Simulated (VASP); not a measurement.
Write the native input for VASP 6.6.1 that does the following.

```
Task                   : relaxation of cell and atoms
Functional             : PBE
Potentials or basis    : VASP PAW PBE potentials, release 64 (Tb_3, C), 4f in core
Cutoff                 : 600 eV
k mesh                 : 3 × 3 × 4
Occupations            : gaussian, width 0.1 eV
Spin                   : no spin polarisation
Dipole correction      : no
Mended                 : yes
Further INCAR settings : ALGO = Normal; EDIFF = 1e-07; IBRION = 2; EDIFFG = -0.04; NSW = 90; ISIF = 3
```

The structure of Tb5C lies in POSCAR:

```
Tb5C
1.0
    6.0551393700      0.0000000000      0.0000000000
   -3.0275696900      5.2439045200      0.0000000000
    0.0000000000      0.0000000000      5.4447765700
Tb C
5 1
Direct
    0.0000000000      0.3345335700      0.0000000000
    0.6654664300      0.6654664300      0.0000000000
    0.3345335700      0.0000000000      0.0000000000
    0.6666666700      0.3333333300      0.5000000000
    0.3333333300      0.6666666700      0.5000000000
    0.0000000000      0.0000000000      0.5000000000
```

The cell was built from a structure type or drawn by symmetry, and may not be a known phase.

The input as run:

INCAR

```
SYSTEM = Tb5C
PREC = Accurate
ENCUT = 600
EDIFF = 1E-7
ISMEAR = 0
SIGMA = 0.1
LREAL = .False.
LASPH = .True.
NELM = 200
ALGO = Normal
ISIF = 3
LWAVE = .False.
LCHARG = .False.
GGA = PE
IBRION = 2
NSW = 90
EDIFFG = -0.04
GGA_COMPAT = .False.
NELMIN = 4
LMAXMIX = 6
```

KPOINTS

```
regular mesh
0
Gamma
  3 3 4
  0 0 0
```

Potentials or basis: VASP PAW PBE potentials, release 64 (Tb_3, C), 4f in core.

Run with:

```bash
$ cat potpaw_PBE.64/Tb_3/POTCAR potpaw_PBE.64/C/POTCAR > POTCAR
$ mpirun -np 1 vasp_std > vasp.out
```

It gave:

```yaml
Relaxed_volume: 29.05 Å³/atom
Relaxed_cell: a = 7.437 Å, b = 7.437 Å, c = 3.638 Å, α = 90.00°, β = 90.00°, γ = 120.00°
Space_group_after_relaxing_to_0.1_Å: P-62m (No. 189)
Energy_gained_by_relaxing: 430.2 meV/atom
Ionic_steps: 30
Pressure_after_relaxing: -0.1 GPa
Largest_force_after_relaxing: 0.012 eV/Å
Band_gap_on_the_k_mesh: zero (an odd number of electrons rules out a gap without spin polarisation)
```

Caveat: the k points lie up to 0.43 Å⁻¹ apart in the final cell, too coarse for converged energies and pressures of a metal; the electronic state changed during the relaxation; a cell axis changed by over 15 % at a fixed basis, so the end point is rough; spin-orbit coupling is left out, which moves the levels of the heavy elements; the 4f electrons are frozen in the core, so they carry no moment and show no levels.

Run time: 19 min on 1 thread of Intel(R) Xeon(R) 6975P-C (Granite Rapids) (shared host), peak memory 0.4 GiB.
